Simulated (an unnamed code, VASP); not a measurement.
## Cross-check of H5PbCI3N2 between VASP and the unnamed code

Wanted: the spread between two codes on one cell, functional and k mesh. The cell is taken from a series of runs on this material, whose earlier steps may have relaxed, scaled, displaced or heated it; both programs get it as it stands.

Calculated with the unnamed code; plane waves, with VASP 6.6.1 beside it; HSE06.

### 1. The starting structure

The structure is orthorhombic, space group Pmm2 (No. 25). Conventional cell: a = 6.263 Å, b = 6.306 Å, c = 6.164 Å, α = 90.00°, β = 90.00°, γ = 90.00°. H has 1 N at 1.03 Å nearest. Nearest to H lie 1 C at 1.10 Å. Pb has 6 I at 3.08 to 3.16 Å nearest. C has 1 H at 1.10 Å and 2 N at 1.30 Å nearest. Nearest to I lie 2 Pb at 3.16 Å. Farther neighbours and most contacts between anions are not listed.

### 2. VASP: single point, HSE06

With cell and atoms fixed, the geometry can't cause a difference; cores, projectors, grids and the points listed under the comparison can.

Lines of VASP's logs that name or quote its potential files are left out.

The run reads the wave functions of an earlier VASP run, which isn't shown here.

Contents of INCAR:

```
SYSTEM = H5PbCI3N2
PREC = Accurate
ENCUT = 520
EDIFF = 1E-06
NELM = 100
ISMEAR = 0
SIGMA = 0.01
LREAL = .FALSE.
ALGO = Normal
LHFCALC = .TRUE.
AEXX = 0.25
GGA = PE
HFSCREEN = 0.208
LASPH = .TRUE.
NBANDS = 39
PRECFOCK = Fast
LORBIT = 11
LWAVE = .FALSE.
LCHARG = .FALSE.
NCORE = 8
ISIF = 2
```

Contents of POSCAR:

```
H5PbCI3N2
1.0
    6.2634714888      0.0000000000      0.0000000000
    0.0000000000      6.3061791908      0.0000000000
    0.0000000000      0.0000000000      6.1644188523
H Pb C I N
5 1 1 3 2
Direct
    0.5000000000      0.7047569808      0.2684725688
    0.5000000000      0.2952430192      0.2684725688
    0.5000000000      0.5000000000      0.7078428194
    0.5000000000      0.1842398708      0.5309443637
    0.5000000000      0.8157601292      0.5309443637
    0.0000000000      0.0000000000      0.9393617283
    0.5000000000      0.5000000000      0.5294614036
    0.0000000000      0.5000000000      0.9639306702
    0.0000000000      0.0000000000      0.4400067087
    0.5000000000      0.0000000000      0.9215996745
    0.5000000000      0.3163581445      0.4337385652
    0.5000000000      0.6836418555      0.4337385652
```

Contents of KPOINTS:

```
Automatic mesh
0
Gamma
2 2 2
0 0 0
```

Potentials, in the order of the species: H, Pb_d, C, I and N (PBE family, release 64).

Command:

```bash
$ mpirun -np 8 vasp_std
```

Numbers of over 12 decimals in the logs are rounded to 6 here.

Log:

```text
[banner, memory and clock lines left out]
running    8 mpi-ranks, on    1 nodes
 distrk:  each k-point on    8 cores,    1 groups
 distr:  one band on    8 cores,    1 groups

 POSCAR found type information on POSCAR H PbC I N
 POSCAR found :  5 types and      12 ions
|                                                                             |
|           W    W    AA    RRRRR   N    N  II  N    N   GGGG   !!!           |
|           W    W   A  A   R    R  NN   N  II  NN   N  G    G  !!!           |
|           W    W  A    A  R    R  N N  N  II  N N  N  G       !!!           |
|           W WW W  AAAAAA  RRRRR   N  N N  II  N  N N  G  GGG   !            |
|           WW  WW  A    A  R   R   N   NN  II  N   NN  G    G                |
|           W    W  A    A  R    R  N    N  II  N    N   GGGG   !!!           |
|                                                                             |
|     For optimal performance we recommend to set                             |
|       NCORE = 2 up to number-of-cores-per-socket                            |
|     NCORE specifies how many cores store one orbital (NPAR=cpu/NCORE).      |
|     This setting can greatly improve the performance of VASP for DFT.       |
|     The default, NCORE=1 might be grossly inefficient on modern             |
|     multi-core architectures or massively parallel machines. Do your        |
|     Unfortunately you need to use the default for GW and RPA                |
|     calculations (for HF NCORE is supported but not extensively tested      |
|     yet).                                                                   |
|                                                                             |

 LDA part: xc-table for (Slater+PW92), standard interpolation
 found WAVECAR, reading the header
 POSCAR, INCAR and KPOINTS ok, starting setup
 FFT: planning ... GRIDC
 FFT: planning ... GRID_SOFT
 FFT: planning ... GRID
 reading WAVECAR
 the WAVECAR file was read successfully
 initial charge from wavefunction
 entering main loop
       N       E                     dE             d eps       ncg     rms          rms(c)
DAV:   1    -0.649888859569E+02   -0.64989E+02   -0.14212E+00   688   0.789E+00    0.610E+00
DAV:   2    -0.649998964563E+02   -0.11010E-01   -0.80468E-02   840   0.138E+00    0.383E+00
DAV:   3    -0.649954881381E+02    0.44083E-02   -0.83695E-03   810   0.536E-01    0.227E+00
DAV:   4    -0.649944806867E+02    0.10075E-02   -0.16345E-03   809   0.232E-01    0.134E+00
DAV:   5    -0.649940910216E+02    0.38967E-03   -0.25903E-04   817   0.969E-02    0.787E-01
DAV:   6    -0.649939587200E+02    0.13230E-03   -0.10132E-04   793   0.575E-02    0.457E-01
DAV:   7    -0.649939202633E+02    0.38457E-04   -0.31432E-05   810   0.310E-02    0.263E-01
DAV:   8    -0.649939084951E+02    0.11768E-04   -0.82815E-06   842   0.153E-02    0.151E-01
DAV:   9    -0.649939056540E+02    0.28411E-05   -0.32173E-06   746   0.922E-03    0.854E-02
DAV:  10    -0.649939053720E+02    0.28202E-06   -0.10379E-06   539   0.585E-03
   1 F= -.64993905E+02 E0= -.64993905E+02  d E =-.361477E-26
```

OUTCAR, selected parts (step 2):

```text
ion  position               nearest neighbor table
   1  0.500  0.705  0.268-  12 1.03
   2  0.500  0.295  0.268-  11 1.03
   3  0.500  0.500  0.708-   7 1.10
   4  0.500  0.184  0.531-  11 1.03
   5  0.500  0.816  0.531-  12 1.03
   6  0.000  0.000  0.939-   9 3.08   9 3.09  10 3.13  10 3.13   8 3.16   8 3.16
   7  0.500  0.500  0.529-   3 1.10  11 1.30  12 1.30
   8  0.000  0.500  0.964-   6 3.16   6 3.16
   9  0.000  0.000  0.440-   6 3.08   6 3.09
  10  0.500  0.000  0.922-   6 3.13   6 3.13
  11  0.500  0.316  0.434-   4 1.03   2 1.03   7 1.30
  12  0.500  0.684  0.434-   5 1.03   1 1.03   7 1.30

  LATTYP: Found a simple orthorhombic cell.
 ALAT       =     6.1644188523
 B/A-ratio  =     1.0160684468
 C/A-ratio  =     1.0229965455

 Subroutine GETGRP returns: Found  4 space group operations
 (whereof  4 operations were pure point group operations)

The static configuration has the point symmetry C_2v.

 Found      8 irreducible k-points:

   k-points           NKPTS =      8   k-points in BZ     NKDIM =      8   number of bands    NBANDS=     39

   dimension x,y,z NGX =    48 NGY =   48 NGZ =   48
   dimension x,y,z NGXF=    96 NGYF=   96 NGZF=   96

   ENCUT  =  520.0 eV  38.22 Ry    6.18 a.u.  11.65 11.73 11.46*2*pi/ulx,y,z

   NELECT =      54.0000    total number of electrons

 k-points in reciprocal lattice and weights: Automatic mesh
   0.00000000  0.00000000  0.00000000       0.125
   0.50000000  0.00000000  0.00000000       0.125
   0.00000000  0.50000000  0.00000000       0.125
   0.50000000  0.50000000  0.00000000       0.125
   0.00000000  0.00000000  0.50000000       0.125
   0.50000000  0.00000000  0.50000000       0.125
   0.00000000  0.50000000  0.50000000       0.125
   0.50000000  0.50000000  0.50000000       0.125

  exchange ACFDT corr.  =         0.00000000  see jH, gK, PRB 81, 115126

 average (electrostatic) potential at core
       1 -34.0098       2 -34.0098       3 -32.6969       4 -33.9231       5 -33.9231
       6 -89.6029       7 -51.5317       8 -89.0088       9 -89.0322      10 -89.8098
      11 -63.3812      12 -63.3812

 E-fermi :   1.9316

 k-point     1 :       0.0000    0.0000    0.0000
  band No.  band energies     occupation
    ...
     23      -0.4726      2.00000
     24       0.1436      2.00000
     25       0.3078      2.00000
     26       0.4774      2.00000
     27       0.4958      2.00000
     28       5.7155      0.00000
     29       5.9565      0.00000
     30       6.8708      0.00000
     31       7.3996      0.00000
     32       7.5496      0.00000
    ...

 k-point     2 :       0.5000    0.0000    0.0000
  band No.  band energies     occupation
    ...
     23      -0.4715      2.00000
     24       0.1536      2.00000
     25       0.2155      2.00000
     26       0.4608      2.00000
     27       0.6356      2.00000
     28       4.3965      0.00000
     29       5.7062      0.00000
     30       7.0499      0.00000
     31       7.4988      0.00000
     32       7.8943      0.00000
    ...

 k-point     3 :       0.0000    0.5000    0.0000
  band No.  band energies     occupation
    ...
     23      -0.0011      2.00000
     24       0.0216      2.00000
     25       0.2239      2.00000
     26       0.4828      2.00000
     27       0.7953      2.00000
     28       4.6243      0.00000
     29       5.6717      0.00000
     30       6.8269      0.00000
     31       7.2600      0.00000
     32       7.6642      0.00000
    ...

  Total        4.7689931      3.6645840      2.7427698      0.0000000      0.0000000      0.0000000
  in kB       31.3807791     24.1135808     18.0478881      0.0000000      0.0000000      0.0000000
  external PRESSURE =      24.5140827 kB  Pullay stress =       0.0000000 kB

  energy-cutoff  :      520.00
  volume of cell :      243.49
      direct lattice vectors                 reciprocal lattice vectors
     6.263471489  0.000000000  0.000000000     0.159655872  0.000000000  0.000000000
     0.000000000  6.306179191  0.000000000     0.000000000  0.158574625  0.000000000
     0.000000000  0.000000000  6.164418852     0.000000000  0.000000000  0.162221294

 POSITION                                       TOTAL-FORCE (eV/Angst)
 -----------------------------------------------------------------------------------
      3.13174      4.44432      1.65498         0.000000     -0.128598      0.691806
      3.13174      1.86186      1.65498         0.000000      0.128598      0.691806
      3.13174      3.15309      4.36344         0.000000      0.000000     -0.497119
      3.13174      1.16185      3.27296        -0.000000      0.592388     -0.442204
      3.13174      5.14433      3.27296        -0.000000     -0.592388     -0.442204
      0.00000      0.00000      5.79062         0.000000      0.000000     -0.027355
      3.13174      3.15309      3.26382         0.000000      0.000000      0.419856
      0.00000      3.15309      5.94207         0.000000      0.000000      0.125976
      0.00000      0.00000      2.71239         0.000000      0.000000     -0.006961
      3.13174      0.00000      5.68113         0.000000      0.000000     -0.024362
      3.13174      1.99501      2.67375        -0.000000     -0.607133     -0.244620
      3.13174      4.31117      2.67375         0.000000      0.607133     -0.244620
 -----------------------------------------------------------------------------------
    total drift:                                0.000003      0.000003      0.001960

  FREE ENERGIE OF THE ION-ELECTRON SYSTEM (eV)
  ---------------------------------------------------
  free  energy   TOTEN  =       -64.9939053720 eV

  energy  without entropy=      -64.9939053720  energy(sigma->0) =      -64.99390537

 total charge
# of ion       s       p       d       tot
------------------------------------------
    1        0.608   0.085   0.000   0.693
    2        0.608   0.085   0.000   0.693
    3        0.629   0.048   0.000   0.677
    4        0.611   0.088   0.000   0.699
    5        0.611   0.088   0.000   0.699
    6        1.567   0.403   9.863  11.833
    7        0.885   1.759   0.000   2.645
    8        1.497   2.914   0.005   4.417
    9        1.497   2.936   0.006   4.440
   10        1.499   2.939   0.007   4.445
   11        1.225   2.831   0.000   4.056
   12        1.225   2.831   0.000   4.056
--------------------------------------------------
tot         12.463  17.008   9.882  39.352

[... 3 further parts left out ...]
```

The run ends at a pressure of 2.45 GPa, with forces up to 0.74 eV/Å.

(Part 1 of 2 ends here.)

[Lines on the potential files, build, host, timing and source positions are cut from VASP's logs without a mark.]

[Logs are printed without paths, hosts, clocks, repeated set-up lines and the standing remarks that a program may print on its own settings, such as how far it seeks lower states.]

[Hosts, paths, dates, database ids (printed as entryN), source tags and the programs' standing remarks are cut or masked in the printed files.]

[VASP runs that did not converge can be left out without a line of their own.]
